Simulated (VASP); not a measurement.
# Al2O3 (Corundum): a set of VASP runs, part 2 of 4

Aim: see what Al2O3 (Corundum) gives as the level of theory, the job and the settings change. The start is a cell from a database of measured crystal structures.

VASP 6.6.1, plane waves and PAW; the level of theory is named at each step.

So far, gap on the k-mesh (eV): step 2 (reference run) 6.21; step 3 (a single point (PBE, through ASE)) 6.22.

**4. Bands along the symmetry lines (optB88-vdW, cell compressed), changed input**

This step: optB88-vdW, spin-polarised from a ferromagnetic start; plane waves and PAW (Al, O) (VASP 6.6.1).

The mesh alone shows little of the dispersion and can miss band extrema, so KPOINTS_OPT adds a path through the symmetry points after the self-consistent cycle. optB88-vdW pairs nonlocal correlation with a B88-type exchange refitted to the binding of molecular dimers. LUSE_VDW switches on a nonlocal correlation term for dispersion. Some settings are moved from the usual, to see what they do.

Contents of INCAR:

```
SYSTEM = Al2O3
PREC = Accurate
ENCUT = 520
EDIFF = 1E-06
NELM = 100
ISMEAR = -4
SIGMA = 0.005
LREAL = .FALSE.
ALGO = Normal
GGA = BO
AGGAC = 0
LUSE_VDW = .TRUE.
PARAM1 = 0.1833333333
PARAM2 = 0.22
LASPH = .TRUE.
NBANDS = 53
ISPIN = 2
MAGMOM = 0.5 0.5 0.5 0.5 0 0 0 0 0 0
LORBIT = 11
LWAVE = .FALSE.
LCHARG = .FALSE.
KPAR = 4
NELECT = 48.02
```

Contents of POSCAR:

```
Al2O3
1.0
    2.3480805160      1.3556649179      4.2733207511
   -2.3480805160      1.3556649179      4.2733207511
    0.0000000000     -2.7113298360      4.2733207511
Al O
4 6
Direct
    0.8521600000      0.8521600000      0.8521600000
    0.6478400000      0.6478400000      0.6478400000
    0.1478400000      0.1478400000      0.1478400000
    0.3521600000      0.3521600000      0.3521600000
    0.0566800000      0.7500000000      0.4433200000
    0.7500000000      0.4433200000      0.0566800000
    0.4433200000      0.0566800000      0.7500000000
    0.9433200000      0.2500000000      0.5566800000
    0.2500000000      0.5566800000      0.9433200000
    0.5566800000      0.9433200000      0.2500000000
```

Contents of KPOINTS:

```
Automatic mesh
0
Gamma
5 5 5
0 0 0
```

Contents of KPOINTS_OPT:

```
Line mode
12
Line-mode
Reciprocal
  0.00000000   0.00000000   0.00000000 GAMMA
  0.50000000   0.00000000   0.00000000 L

  0.50000000   0.00000000   0.00000000 L
  0.50000000   0.23376048  -0.23376048 B1

  0.76623952   0.50000000   0.23376048 B
  0.50000000   0.50000000   0.50000000 Z

  0.50000000   0.50000000   0.50000000 Z
  0.00000000   0.00000000   0.00000000 GAMMA

  0.00000000   0.00000000   0.00000000 GAMMA
  0.36688024   0.00000000  -0.36688024 X

  0.63311976   0.36688024   0.00000000 Q
  0.50000000   0.50000000   0.00000000 F

  0.50000000   0.50000000   0.00000000 F
  0.63311976   0.63311976   0.23376048 P1

  0.63311976   0.63311976   0.23376048 P1
  0.50000000   0.50000000   0.50000000 Z

  0.50000000   0.00000000   0.00000000 L
  0.76623952   0.36688024   0.36688024 P
```

PAW data sets: Al and O (PBE family, release 64).

Launch:

```console
$ mpirun -np 4 vasp_std
```

What it wrote:

```text
[banner, memory and clock lines left out]
running    4 mpi-ranks, on    1 nodes
 distrk:  each k-point on    1 cores,    4 groups
 distr:  one band on    1 cores,    1 groups

 POSCAR found type information on POSCAR AlO
 POSCAR found :  2 types and      10 ions
|                                                                             |
|               ----> ADVICE to this user running VASP <----                  |
|                                                                             |
|     You have switched on vdW-DFT.                                           |
|     This routine was written and supplied by Jiri Klimes. We recommend      |
|     that you carefully read and cite the following publications:            |
|       J. Klimes, D.R. Bowler, A. Michelides                                 |
|          J. Phys.: Cond Matt. 22 022201 (2010)                              |
|       J. Klimes, D.R. Bowler, A. Michelides                                 |
|          Phys. Rev. B. 83, 195131 (2011)                                    |
|     and references therein.                                                 |
|                                                                             |

|                                                                             |
|               ----> ADVICE to this user running VASP <----                  |
|                                                                             |
|     You enforced a specific xc type in the INCAR file but a different       |
|     [... a line on the potential file left out ...]
|     I HOPE YOU KNOW WHAT YOU ARE DOING!                                     |
|                                                                             |

 LDA part: xc-table for (Slater+PW92), standard interpolation
 POSCAR, INCAR and KPOINTS ok, starting setup
 FFT: planning ... GRIDC
 FFT: planning ... GRID_SOFT
 FFT: planning ... GRID
 WAVECAR not read
 entering main loop
       N       E                     dE             d eps       ncg     rms          rms(c)
DAV:   1     0.201452748355E+03    0.20145E+03   -0.23974E+04  4028   0.868E+02
DAV:   2    -0.597815374624E+02   -0.26123E+03   -0.25213E+03  4827   0.228E+02
DAV:   3    -0.701903618490E+02   -0.10409E+02   -0.10337E+02  4784   0.404E+01
DAV:   4    -0.702661401517E+02   -0.75778E-01   -0.75766E-01  4707   0.386E+00
DAV:   5    -0.702672143450E+02   -0.10742E-02   -0.10742E-02  4634   0.445E-01BRMIX: very serious problems
 the old and the new charge density differ
 old charge density:    48.00000 new   48.02000
BRMIX: very serious problems
 the old and the new charge density differ
 old charge density:    48.00000 new   48.02000
BRMIX: very serious problems
 the old and the new charge density differ
 old charge density:    48.00000 new   48.02000
BRMIX: very serious problems
 the old and the new charge density differ
 old charge density:    48.00000 new   48.02000
    0.192E+01
DAV:   6    -0.608491726750E+02    0.94180E+01   -0.17806E+01  4308   0.205E+01    0.568E+00
DAV:   7    -0.608828924789E+02   -0.33720E-01   -0.78283E-01  4625   0.368E+00    0.337E+00
DAV:   8    -0.608853204122E+02   -0.24279E-02   -0.69253E-02  4463   0.154E+00    0.131E+00
DAV:   9    -0.608883501056E+02   -0.30297E-02   -0.70112E-03  4670   0.402E-01    0.566E-01
DAV:  10    -0.608888590384E+02   -0.50893E-03   -0.13068E-03  4577   0.149E-01    0.219E-01
DAV:  11    -0.608892080819E+02   -0.34904E-03   -0.17977E-04  4444   0.637E-02    0.654E-02
DAV:  12    -0.608892425176E+02   -0.34436E-04   -0.40771E-05  4537   0.330E-02    0.133E-02
DAV:  13    -0.608892430387E+02   -0.52106E-06   -0.25260E-06  4534   0.759E-03
   1 F= -.60889243E+02 E0= -.60889243E+02  d E =0.000000E+00  mag=     0.0001
|                                                                             |
|           W    W    AA    RRRRR   N    N  II  N    N   GGGG   !!!           |
|           W    W   A  A   R    R  NN   N  II  NN   N  G    G  !!!           |
|           W    W  A    A  R    R  N N  N  II  N N  N  G       !!!           |
|           W WW W  AAAAAA  RRRRR   N  N N  II  N  N N  G  GGG   !            |
|           WW  WW  A    A  R   R   N   NN  II  N   NN  G    G                |
|           W    W  A    A  R    R  N    N  II  N    N   GGGG   !!!           |
|                                                                             |
|     Changing the smearing to ISMEAR=1 (the default) for those parts of      |
|     this job that use k-points specified in line-mode.                      |
|                                                                             |

 Start KPOINTS_OPT (optional k-point list driver)
k-point batch [1-19\108]
       N       E                     dE             ncg
DAV:   1     0.486260778408E+04   -0.11880E+05     4028
DAV:   2     0.200968413284E+03   -0.46616E+04     4820
DAV:   3     0.845174291201E+01   -0.19252E+03     4800
DAV:   4     0.691182794905E+01   -0.15399E+01     4702
DAV:   5     0.688406708478E+01   -0.27761E-01     4624
DAV:   6     0.688334510037E+01   -0.72198E-03     4824
DAV:   7     0.688332363684E+01   -0.21464E-04     4646
DAV:   8     0.688332305523E+01   -0.58161E-06     3800
[...]
k-point batch [96-108\108]
       N       E                     dE             ncg
DAV:   1     0.101092745461E+05   -0.13858E+05     2756
DAV:   2     0.692039452763E+04   -0.31889E+04     3302
DAV:   3     0.679015768117E+04   -0.13024E+03     3219
DAV:   4     0.678912148538E+04   -0.10362E+01     3232
DAV:   5     0.678910258159E+04   -0.18904E-01     3184
DAV:   6     0.678910208953E+04   -0.49206E-03     3272
DAV:   7     0.678910207495E+04   -0.14577E-04     3182
DAV:   8     0.678910207455E+04   -0.39381E-06     2624
|                                                                             |
|           W    W    AA    RRRRR   N    N  II  N    N   GGGG   !!!           |
|           W    W   A  A   R    R  NN   N  II  NN   N  G    G  !!!           |
|           W    W  A    A  R    R  N N  N  II  N N  N  G       !!!           |
|           W WW W  AAAAAA  RRRRR   N  N N  II  N  N N  G  GGG   !            |
|           WW  WW  A    A  R   R   N   NN  II  N   NN  G    G                |
|           W    W  A    A  R    R  N    N  II  N    N   GGGG   !!!           |
|                                                                             |
|     Tetrahedron method does not include variations of the Fermi             |
|     occupations, so forces and stress will be inaccurate. We suggest        |
|     using a different smearing scheme ISMEAR = 1 or 2 for metals in         |
|     relaxations.                                                            |
|                                                                             |
```

It took 8.4 min on 4 MPI ranks of AMD EPYC 7R43, shared host; peak memory 2.6 GiB; 33 min of CPU time.

From OUTCAR (step 4):

```text
NELECT = 48.02

 ion  position               nearest neighbor table
   1  0.852  0.852  0.852-   8 1.83  10 1.83   9 1.83   6 1.95   5 1.95   7 1.95   2 2.62   3 2.75
                             3 2.75   3 2.75   2 3.18   2 3.18   2 3.18
   2  0.648  0.648  0.648-   9 1.83  10 1.83   8 1.83   5 1.95   6 1.95   7 1.95   1 2.62   4 2.75
                             4 2.75   4 2.75   1 3.18   1 3.18   1 3.18
   3  0.148  0.148  0.148-   5 1.83   7 1.83   6 1.83   9 1.95   8 1.95  10 1.95   4 2.62   1 2.75
                             1 2.75   1 2.75   4 3.18   4 3.18   4 3.18
   4  0.352  0.352  0.352-   6 1.83   7 1.83   5 1.83   8 1.95   9 1.95  10 1.95   3 2.62   2 2.75
                             2 2.75   2 2.75   3 3.18   3 3.18   3 3.18
   5  0.057  0.750  0.443-   3 1.83   4 1.83   2 1.95   1 1.95
   6  0.750  0.443  0.057-   4 1.83   3 1.83   1 1.95   2 1.95
   7  0.443  0.057  0.750-   3 1.83   4 1.83   1 1.95   2 1.95
   8  0.943  0.250  0.557-   1 1.83   2 1.83   4 1.95   3 1.95
   9  0.250  0.557  0.943-   2 1.83   1 1.83   3 1.95   4 1.95
  10  0.557  0.943  0.250-   1 1.83   2 1.83   3 1.95   4 1.95

  LATTYP: Found a trigonal (rhomboedric) cell.
 ALAT       =     5.0608872464
 COS(alpha) =     0.5694707703

 Found     19 irreducible k-points:

   k-points           NKPTS =     19   k-points in BZ     NKDIM =     19   number of bands    NBANDS=     53

   ENCUT  =  520.0 eV  38.22 Ry    6.18 a.u.   9.41  9.41  9.41*2*pi/ulx,y,z

 E-fermi :  13.9303

 spin component 1
 k-point     1 :       0.0000    0.0000    0.0000
  band No.  band energies     occupation
    ...
     21       5.8925      1.00000
     22       6.3730      1.00000
     23       6.3730      1.00000
     24       6.4270      1.00000
     25      13.3523      0.60311
     26      16.0590      0.00000
     27      17.7850      0.00000
     28      18.5103      0.00000
     29      18.5103      0.00000
     30      18.5414      0.00000
    ...

 k-point     2 :       0.2000    0.0000    0.0000
  band No.  band energies     occupation
    ...
     20       5.3178      1.00000
     21       5.6623      1.00000
     22       6.0148      1.00000
     23       6.3036      1.00000
     24       6.3447      1.00000
     25      14.1881      0.05163
     26      16.7662      0.00000
     27      17.2206      0.00000
     28      17.8929      0.00000
     29      18.1537      0.00000
    ...

 k-point     3 :       0.4000    0.0000   -0.0000
  band No.  band energies     occupation
    ...
     20       5.0291      1.00000
     21       5.4312      1.00000
     22       5.7226      1.00000
     23       6.1334      1.00000
     24       6.1718      1.00000
     25      15.7756      0.00000
     26      16.6235      0.00000
     27      16.7400      0.00000
     28      17.2503      0.00000
     29      18.1821      0.00000
    ...

 k-point     4 :       0.2000    0.2000    0.0000
  band No.  band energies     occupation
    ...
     20       5.5290      1.00000
     21       5.5490      1.00000
     22       5.8648      1.00000
     23       6.2232      1.00000
     24       6.3264      1.00000
     25      14.3725      0.02950
     26      16.7869      0.00000
     27      17.2212      0.00000
     28      17.7815      0.00000
     29      18.3269      0.00000
    ...

Total vdW correction in eV:      9.0282533

  Total        9.2869564      9.2869564      8.4537051      0.0000000     -0.0000000     -0.0000000
  in kB      182.3063947    182.3063947    165.9493637      0.0000000     -0.0000000     -0.0000000
  external PRESSURE =     176.8540510 kB  Pullay stress =       0.0000000 kB

  energy-cutoff  :      520.00
  volume of cell :       81.62
      direct lattice vectors                 reciprocal lattice vectors
     2.348080516  1.355664918  4.273320751     0.212939887  0.122940901  0.078003350
    -2.348080516  1.355664918  4.273320751    -0.212939887  0.122940901  0.078003350
     0.000000000 -2.711329836  4.273320751     0.000000000 -0.245881802  0.078003350

 POSITION                                       TOTAL-FORCE (eV/Angst)
 -----------------------------------------------------------------------------------
      0.00000     -0.00000     10.92466        -0.000000      0.000000     -0.015813
      0.00000     -0.00000      8.30528        -0.000000     -0.000000      0.015813
      0.00000     -0.00000      1.89530        -0.000000     -0.000000      0.015813
      0.00000     -0.00000      4.51468        -0.000000      0.000000     -0.015813
     -1.62797     -0.10840      5.34165         0.007247      0.012552     -0.000000
      0.72011      1.46406      5.34165         0.007247     -0.012552     -0.000000
      0.90786     -1.35566      5.34165        -0.014494     -0.000000     -0.000000
      1.62797      0.10840      7.47831        -0.007247     -0.012552     -0.000000
     -0.72011     -1.46406      7.47831        -0.007247      0.012552     -0.000000
     -0.90786      1.35566      7.47831         0.014494     -0.000000     -0.000000
 -----------------------------------------------------------------------------------
    total drift:                               -0.000000      0.000000     -0.000000

  FREE ENERGIE OF THE ION-ELECTRON SYSTEM (eV)
  ---------------------------------------------------
  free  energy   TOTEN  =       -60.8892430387 eV

  energy  without entropy=      -60.8892430387  energy(sigma->0) =      -60.88924304

Total vdW correction in eV:      9.0282189

 total charge
# of ion       s       p       d       tot
------------------------------------------
    1        0.312   0.421   0.000   0.734
    2        0.312   0.421   0.000   0.734
    3        0.312   0.421   0.000   0.734
    4        0.312   0.421   0.000   0.734
    5        1.543   3.688   0.000   5.231
    6        1.543   3.688   0.000   5.231
    7        1.543   3.688   0.000   5.231
    8        1.543   3.688   0.000   5.231
    9        1.543   3.688   0.000   5.231
   10        1.543   3.688   0.000   5.231
--------------------------------------------------
tot         10.507  23.811   0.000  34.318

 magnetization (x)
# of ion       s       p       d       tot
------------------------------------------
    1       -0.000  -0.000   0.000  -0.000
    2       -0.000  -0.000   0.000  -0.000
    3       -0.000  -0.000   0.000  -0.000
    4       -0.000  -0.000   0.000  -0.000
    5        0.000   0.000   0.000   0.000
    6        0.000   0.000   0.000   0.000
    7        0.000   0.000   0.000   0.000
    8        0.000   0.000   0.000   0.000
    9        0.000   0.000   0.000   0.000
   10        0.000   0.000   0.000   0.000
--------------------------------------------------
tot         -0.000   0.000   0.000  -0.000

[... 3 parts as in an earlier step ...]

[... 10 further parts left out ...]
```

The run converged; its settings lie outside those of the reference runs, so its numbers are set aside.

Settings moved from the usual: ISMEAR = -4, SIGMA = 0.005 and NELECT = 48.02.

NELECT differs from the neutral count, so the cell is charged against a uniform background: another system, not a numerical setting.

[end of part 2 of 4]

[Lines on the potential files, build, host, timing and source positions are cut from VASP's logs without a mark.]

[Logs are printed without paths, hosts, clocks, repeated set-up lines and the standing remarks that a program may print on its own settings, such as how far it seeks lower states.]

[Hosts, paths, dates, database ids (printed as entryN), source tags and the programs' standing remarks are cut or masked in the printed files.]

[A measured line is paired with the nearest computed mode of its activity, which favours agreement.]

[In band tables of VASP the shares of atoms and orbitals are scaled to a sum of 1 inside the atoms' spheres.]
